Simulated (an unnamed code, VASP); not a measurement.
# Cross-check of TaRu between VASP and the unnamed code, part 2 of 2

One calculation is typed for both programs; each brings its own data sets. How far apart do they land? The cell is taken from a series of runs on this material, whose earlier steps may have relaxed, scaled, displaced or heated it; both programs get it as it stands.

VASP 6.6.1 and the unnamed code.

So far. Step 2 (VASP: single point, PBEsol, pair 1): The run ends at a pressure of 0.31 GPa, with forces up to 0.34 eV/Å. Step 3 (unnamed code: single point, PBEsol, pair 1): The run ends at a pressure of 0.10 GPa, with forces up to 0.34 eV/Å.

### Step 5. VASP: single point, PBEsol, pair 2

Level of this step: PBEsol; plane waves and PAW (Ta_pv, Ru_pv) (VASP).

With cell and atoms fixed, the geometry can't cause a difference; cores, projectors, grids and the points listed under the comparison can.

Contents of INCAR:

```
SYSTEM = TaRu
PREC = Accurate
ENCUT = 500
EDIFF = 1E-06
NELM = 120
ISMEAR = 1
SIGMA = 0.2
LREAL = .FALSE.
ALGO = Normal
GGA = PS
NBANDS = 62
LASPH = .TRUE.
LORBIT = 11
LWAVE = .FALSE.
LCHARG = .FALSE.
ISIF = 2
GGA_COMPAT = .FALSE.
KPAR = 2
```

Contents of POSCAR:

```
TaRu
1.0
   -3.1394054961      0.0000000000      3.1394054961
   -3.1394054961      3.1394054961      0.0000000000
   -6.2788109923     -3.1394054961     -3.1394054961
Ta Ru
4 4
Direct
    0.8773748493      0.8773748493      0.3678754523
    0.6250000001      0.6250000001      0.1249999998
    0.3726251509      0.3726251509      0.8821245473
    0.1250000001      0.1250000001      0.6249999998
    0.2463219135      0.2463219135      0.2610342597
    0.0036780867      0.0036780867      0.9889657399
    0.7536780867      0.7536780867      0.7389657399
    0.4963219135      0.4963219135      0.5110342597
```

Contents of KPOINTS:

```
Automatic mesh
0
Gamma
10 10 10
0 0 0
```

PAW data sets: Ta_pv and Ru_pv (PBE family, release 64).

On the command line:

```console
$ mpirun -np 2 vasp_std
```

Numbers of over 12 decimals in the logs are rounded to 6 here.

What it wrote:

```text
[banner, memory and clock lines left out]
running    2 mpi-ranks, on    1 nodes
[...]
[... a notice as in an earlier step ...]

 LDA part: xc-table for (Slater+PW92), standard interpolation
 POSCAR, INCAR and KPOINTS ok, starting setup
[...]
entering main loop
       N       E                     dE             d eps       ncg     rms          rms(c)
DAV:   1     0.118361276668E+04    0.11836E+04   -0.55727E+04 14384   0.170E+03
DAV:   2    -0.400923569343E+02   -0.12237E+04   -0.11917E+04 14944   0.544E+02
DAV:   3    -0.963846122239E+02   -0.56292E+02   -0.54201E+02 17352   0.110E+02
DAV:   4    -0.979789440418E+02   -0.15943E+01   -0.15637E+01 16996   0.161E+01
[...]
DAV:  13    -0.930068712558E+02    0.29006E-04   -0.40452E-04 18436   0.937E-02    0.487E-02
DAV:  14    -0.930068518466E+02    0.19409E-04   -0.80979E-05 17126   0.434E-02    0.818E-03
DAV:  15    -0.930068523694E+02   -0.52281E-06   -0.51216E-06 13690   0.109E-02
   1 F= -.93006852E+02 E0= -.93001686E+02  d E =-.154993E-01
```

OUTCAR, selected parts (step 5):

```text
  Total        0.4306862      0.4306862      0.4306862      0.4368408      0.4368408      0.4368408
  in kB        5.5753134      5.5753134      5.5753134      5.6549864      5.6549864      5.6549864
  external PRESSURE =       5.5753134 kB  Pullay stress =       0.0000000 kB

 POSITION                                       TOTAL-FORCE (eV/Angst)
 -----------------------------------------------------------------------------------
     -7.81869      1.59953      1.59953         0.279158      0.279158      0.279158
     -4.70911      1.56970      1.56970         0.000000     -0.000000     -0.000000
     -7.87834     -1.59953     -1.59953        -0.279158     -0.279158     -0.279158
     -4.70911     -1.56970     -1.56970         0.000000     -0.000000     -0.000000
     -3.18559     -0.04619     -0.04619        -0.317284     -0.317284     -0.317284
     -6.23262     -3.09322     -3.09322         0.317284      0.317284      0.317284
     -9.37203      0.04619      0.04619        -0.054953     -0.054953     -0.054953
     -6.32500     -0.04619     -0.04619         0.054953      0.054953      0.054953
 -----------------------------------------------------------------------------------
    total drift:                                0.000000     -0.000000     -0.000000

  FREE ENERGIE OF THE ION-ELECTRON SYSTEM (eV)
  ---------------------------------------------------
  free  energy   TOTEN  =       -93.0068523694 eV

  energy  without entropy=      -92.9913530588  energy(sigma->0) =      -93.00168593

[... 2 parts as in an earlier step ...]

[... 1 further part left out ...]
[key lines of the parts left out:]
E-fermi :   9.6605
```

The run ends at a pressure of 0.56 GPa, with forces up to 0.55 eV/Å.

### Step 6. The unnamed code: single point, PBEsol, pair 2

The same cell, functional, mesh and smearing now go to the unnamed code, which takes its cutoff from its data sets.

The cell is taken from a series of runs on this material, whose earlier steps may have relaxed, scaled, displaced or heated it; both programs get it as it stands.

Contents of input.yaml:

```yaml
crystal:
  lattice:
    - [-3.1394054961, 0.0, 3.1394054961]
    - [-3.1394054961, 3.1394054961, 0.0]
    - [-6.2788109923, -3.1394054961, -3.1394054961]
  atoms:
    - { symbol: Ta, position: [0.8773748492, 0.8773748492, 0.3678754525] }
    - { symbol: Ta, position: [0.625, 0.625, 0.125] }
    - { symbol: Ta, position: [0.3726251508, 0.3726251508, 0.8821245475] }
    - { symbol: Ta, position: [0.125, 0.125, 0.625] }
    - { symbol: Ru, position: [0.2463219134, 0.2463219134, 0.2610342599] }
    - { symbol: Ru, position: [0.0036780866, 0.0036780866, 0.9889657401] }
    - { symbol: Ru, position: [0.7536780866, 0.7536780866, 0.7389657401] }
    - { symbol: Ru, position: [0.4963219134, 0.4963219134, 0.5110342599] }
kpoints:
  mp_grid: { grid: [10, 10, 10] }
hamiltonian:
  xc: pbesol
  pseudopotentials: { kind: paw, paw: { folder: soft_1 }, xc_functional: pbe }
scf:
  occupations: { method: methfessel_paxton, width: 0.2 }
output:
  forces: true
  stress: true
  eigenvalues: true
```

On the command line:

```console
$ dft run input.yaml --threads 4 --pin off --max-ram 10240MiB --backend cpu --events-out ev --progress --plain --runs-dir out
```

What it wrote:

```text
[...]
Crystal: 8 atoms, lattice volume = 123.766 Å³
Basis set: ecut = 420 eV, 2437 PW (Γ), exchange–correlation on 60×60×108 points (8 copies of the dense FFT grid, shifted against one another)
Bands: 70, of which v1, the nominal top of the filled ones, is band 58 counted from 1 (57 counted from 0)
Symmetry: 12 space group operations
[...]
k-points: 116 of 1000
[...]
k-point 0: bands = [... 54 lower, 19.4569, 19.4696, 21.5689, 21.5689, 22.7660, 22.7660, 22.8604, 22.8604, ... 8 higher]
  k-point 1: bands = [... 54 lower, 19.4432, 19.5083, 21.5878, 21.5878, 22.7092, 22.7092, 22.8306, 22.8306, ... 8 higher]
  k-point 2: bands = [... 54 lower, 19.4017, 19.6256, 21.6429, 21.6429, 22.5775, 22.5775, 22.7647, 22.7647, ... 8 higher]
  k-point 115: bands = [... 54 lower, 19.8600, 19.9191, 21.3929, 21.6573, 21.7657, 21.9209, 22.2353, 22.2931, ... 8 higher]
[key lines of the parts left out:]
SCF converged after 9 iterations
Free energy (F): -62497.988213 eV
Fermi energy:    21.829380 eV
P = ⅓ Tr σ = 0.3542 GPa (3.542 kbar)
```

It took 11 s on 4 threads of Intel Xeon Platinum 8488C (Sapphire Rapids), shared host; peak memory 1.1 GiB.

The run ends at a pressure of 0.35 GPa, with forces up to 0.56 eV/Å.

### Step 7. Differences

What differs besides the data sets and the points named for the pairs above, as far as they apply: the data sets hold 116 valence electrons in the unnamed code (on its PAW soft_1 files) and 100 in VASP. Total energies have different zeros and are not compared.

The two programs side by side:

```
      quantity  unnamed  VASP  difference
pressure (GPa)    0.35  0.56       -0.20
```

Forces (eV/Å; atoms numbered as in POSCAR):

```csv
atom,"unnamed code x, y, z","VASP x, y, z"
Ta1,"0.277, 0.277, 0.277","0.279, 0.279, 0.279"
Ta2,"0.000, 0.000, 0.000","0.000, 0.000, 0.000"
Ta3,"-0.277, -0.277, -0.277","-0.279, -0.279, -0.279"
Ta4,"0.000, 0.000, 0.000","0.000, 0.000, 0.000"
Ru5,"-0.321, -0.321, -0.321","-0.317, -0.317, -0.317"
Ru6,"0.321, 0.321, 0.321","0.317, 0.317, 0.317"
Ru7,"-0.053, -0.053, -0.053","-0.055, -0.055, -0.055"
Ru8,"0.053, 0.053, 0.053","0.055, 0.055, 0.055"
```

The forces differ by 2.5 meV/Å r.m.s., which is 1.2 % of the r.m.s. force of 0.213 eV/Å (both taken over all components).

### Step 8. The unnamed code: single point, PBEsol, pair 3

With cell and atoms fixed, the geometry can't cause a difference; cores, projectors, grids and the points listed under the comparison can.

The cell is taken from a series of runs on this material, whose earlier steps may have relaxed, scaled, displaced or heated it; both programs get it as it stands.

Contents of input.yaml:

```yaml
crystal:
  lattice:
    - [-3.1394054961, 0.0, 3.1394054961]
    - [-3.1394054961, 3.1394054961, 0.0]
    - [-6.2788109923, -3.1394054961, -3.1394054961]
  atoms:
    - { symbol: Ta, position: [0.879155986, 0.879155986, 0.3625320419] }
    - { symbol: Ta, position: [0.625, 0.625, 0.125] }
    - { symbol: Ta, position: [0.370844014, 0.370844014, 0.8874679581] }
    - { symbol: Ta, position: [0.125, 0.125, 0.625] }
    - { symbol: Ru, position: [0.2435633484, 0.2435633484, 0.2693099548] }
    - { symbol: Ru, position: [0.0064366516, 0.0064366516, 0.9806900452] }
    - { symbol: Ru, position: [0.7564366516, 0.7564366516, 0.7306900452] }
    - { symbol: Ru, position: [0.4935633484, 0.4935633484, 0.5193099548] }
kpoints:
  mp_grid: { grid: [10, 10, 10] }
hamiltonian:
  xc: pbesol
  pseudopotentials: { kind: paw, paw: { folder: soft_1 }, xc_functional: pbe }
scf:
  occupations: { method: methfessel_paxton, width: 0.2 }
output:
  forces: true
  stress: true
  eigenvalues: true
  write_density: true
  write_potential: true
  elf: true
  volumetric_format: npy
```

What it wrote:

```text
[...]
Crystal: 8 atoms, lattice volume = 123.766 Å³
Basis set: ecut = 420 eV, 2437 PW (Γ), exchange–correlation on 60×60×108 points (8 copies of the dense FFT grid, shifted against one another)
Bands: 70, of which v1, the nominal top of the filled ones, is band 58 counted from 1 (57 counted from 0)
Symmetry: 12 space group operations
[...]
k-points: 116 of 1000
[...]
k-point 0: bands = [... 54 lower, 19.5415, 19.5707, 21.4806, 21.4806, 22.6051, 22.6051, 22.7499, 22.7499, ... 8 higher]
  k-point 1: bands = [... 54 lower, 19.5292, 19.6200, 21.4969, 21.4969, 22.5486, 22.5486, 22.7334, 22.7334, ... 8 higher]
  k-point 2: bands = [... 54 lower, 19.4919, 19.7683, 21.5427, 21.5427, 22.4302, 22.4302, 22.6837, 22.6837, ... 8 higher]
  k-point 115: bands = [... 54 lower, 19.8544, 19.9465, 21.2487, 21.6061, 21.7126, 21.7614, 22.2196, 22.4746, ... 8 higher]
[key lines of the parts left out:]
SCF converged after 9 iterations
Free energy (F): -62498.028696 eV
Fermi energy:    21.699928 eV
P = ⅓ Tr σ = 0.9659 GPa (9.659 kbar)
```

Wall time 14 s (4 threads of Intel Xeon Platinum 8488C (Sapphire Rapids), shared host); peak memory 1.1 GiB.

The run ends at a pressure of 0.97 GPa, with forces up to 0.89 eV/Å.

### Step 9. VASP: single point, PBEsol, pair 3

The same cell, functional, mesh and smearing now go to VASP, with its own data sets.

INCAR is that of step 5.

Contents of POSCAR:

```
TaRu
1.0
   -3.1394054961      0.0000000000      3.1394054961
   -3.1394054961      3.1394054961      0.0000000000
   -6.2788109923     -3.1394054961     -3.1394054961
Ta Ru
4 4
Direct
    0.8791559859      0.8791559859      0.3625320421
    0.6249999999      0.6249999999      0.1250000002
    0.3708440139      0.3708440139      0.8874679583
    0.1249999999      0.1249999999      0.6250000002
    0.2435633483      0.2435633483      0.2693099550
    0.0064366515      0.0064366515      0.9806900454
    0.7564366515      0.7564366515      0.7306900454
    0.4935633483      0.4935633483      0.5193099550
```

KPOINTS is that of step 5.

On the command line:

```console
$ mpirun -np 2 vasp_std
```

What it wrote:

```text
[... set-up lines as in an earlier step ...]
 entering main loop
       N       E                     dE             d eps       ncg     rms          rms(c)
DAV:   1     0.118130445544E+04    0.11813E+04   -0.55611E+04 14384   0.170E+03
DAV:   2    -0.402089298130E+02   -0.12215E+04   -0.11895E+04 14940   0.544E+02
DAV:   3    -0.963572826499E+02   -0.56148E+02   -0.54074E+02 17294   0.110E+02
DAV:   4    -0.979526687658E+02   -0.15954E+01   -0.15683E+01 16924   0.162E+01
[...]
DAV:  13    -0.930455428087E+02    0.19980E-04   -0.39377E-04 18496   0.885E-02    0.446E-02
DAV:  14    -0.930455269573E+02    0.15851E-04   -0.60828E-05 17256   0.386E-02    0.892E-03
DAV:  15    -0.930455270726E+02   -0.11536E-06   -0.75372E-06 14868   0.116E-02
   1 F= -.93045527E+02 E0= -.93042558E+02  d E =-.890582E-02
```

Parts of OUTCAR (step 9):

```text
  Total        0.9145827      0.9145827      0.9145827      0.9600917      0.9600917      0.9600917
  in kB       11.8394451     11.8394451     11.8394451     12.4285673     12.4285673     12.4285673
  external PRESSURE =      11.8394451 kB  Pullay stress =       0.0000000 kB

 POSITION                                       TOTAL-FORCE (eV/Angst)
 -----------------------------------------------------------------------------------
     -7.79632      1.62189      1.62189         0.192132      0.192132      0.192132
     -4.70911      1.56970      1.56970        -0.000000      0.000000      0.000000
     -7.90070     -1.62189     -1.62189        -0.192132     -0.192132     -0.192132
     -4.70911     -1.56970     -1.56970        -0.000000      0.000000      0.000000
     -3.22023     -0.08083     -0.08083        -0.209208     -0.209208     -0.209208
     -6.19798     -3.05858     -3.05858         0.209208      0.209208      0.209208
     -9.33739      0.08083      0.08083        -0.518008     -0.518008     -0.518008
     -6.35964     -0.08083     -0.08083         0.518008      0.518008      0.518008
 -----------------------------------------------------------------------------------
    total drift:                               -0.000000      0.000000      0.000000

  FREE ENERGIE OF THE ION-ELECTRON SYSTEM (eV)
  ---------------------------------------------------
  free  energy   TOTEN  =       -93.0455270726 eV

  energy  without entropy=      -93.0366212553  energy(sigma->0) =      -93.04255847

[... 2 parts as in an earlier step ...]

[... 1 further part left out ...]
[key lines of the parts left out:]
E-fermi :   9.5314
```

The run ends at a pressure of 1.18 GPa, with forces up to 0.90 eV/Å.

### Step 10. Comparison

What differs besides the data sets and the points named for the pairs above, as far as they apply: the data sets hold 116 valence electrons in the unnamed code (on its PAW soft_1 files) and 100 in VASP. Total energies have different zeros and are not compared.

Both answers:

| quantity | unnamed code | VASP | difference |
| --- | --- | --- | --- |
| pressure (GPa) | 0.97 | 1.18 | -0.22 |

Forces (eV/Å; atoms numbered as in POSCAR):

```csv
atom,"unnamed code x, y, z","VASP x, y, z"
Ta1,"0.189, 0.189, 0.189","0.192, 0.192, 0.192"
Ta2,"0.000, 0.000, 0.000","0.000, 0.000, 0.000"
Ta3,"-0.189, -0.189, -0.189","-0.192, -0.192, -0.192"
Ta4,"0.000, 0.000, 0.000","0.000, 0.000, 0.000"
Ru5,"-0.221, -0.221, -0.221","-0.209, -0.209, -0.209"
Ru6,"0.221, 0.221, 0.221","0.209, 0.209, 0.209"
Ru7,"-0.513, -0.513, -0.513","-0.518, -0.518, -0.518"
Ru8,"0.513, 0.513, 0.513","0.518, 0.518, 0.518"
```

The forces differ by 6.4 meV/Å r.m.s., which is 2.2 % of the r.m.s. force of 0.295 eV/Å (both taken over all components).

### Step 11. Summary of results

| Property | Result |
| --- | --- |
| r.m.s. force difference (single point, PBEsol, pair 1) | 0.98 meV/Å |
| r.m.s. force difference (single point, PBEsol, pair 2) | 1.2 % of the r.m.s. force |
| r.m.s. force difference (single point, PBEsol, pair 3) | 2.2 % of the r.m.s. force |

The r.m.s. force difference is 2.2 % of the r.m.s. force (single point, PBEsol, pair 3), within the 3 % picked in this series as the mark of a large difference. The data sets hold unlike numbers of valence electrons (116 in the unnamed code and 100 in VASP), so part of the differences may come from the potentials. 2 further pairs of this series are not shown here. How closely two codes agree says nothing of how well the functional describes the real material.

[Lines on the potential files, build, host, timing and source positions are cut from VASP's logs without a mark.]

[Logs are printed without paths, hosts, clocks, repeated set-up lines and the standing remarks that a program may print on its own settings, such as how far it seeks lower states.]

[Hosts, paths, dates, database ids (printed as entryN), source tags and the programs' standing remarks are cut or masked in the printed files.]

[VASP runs that did not converge can be left out without a line of their own.]
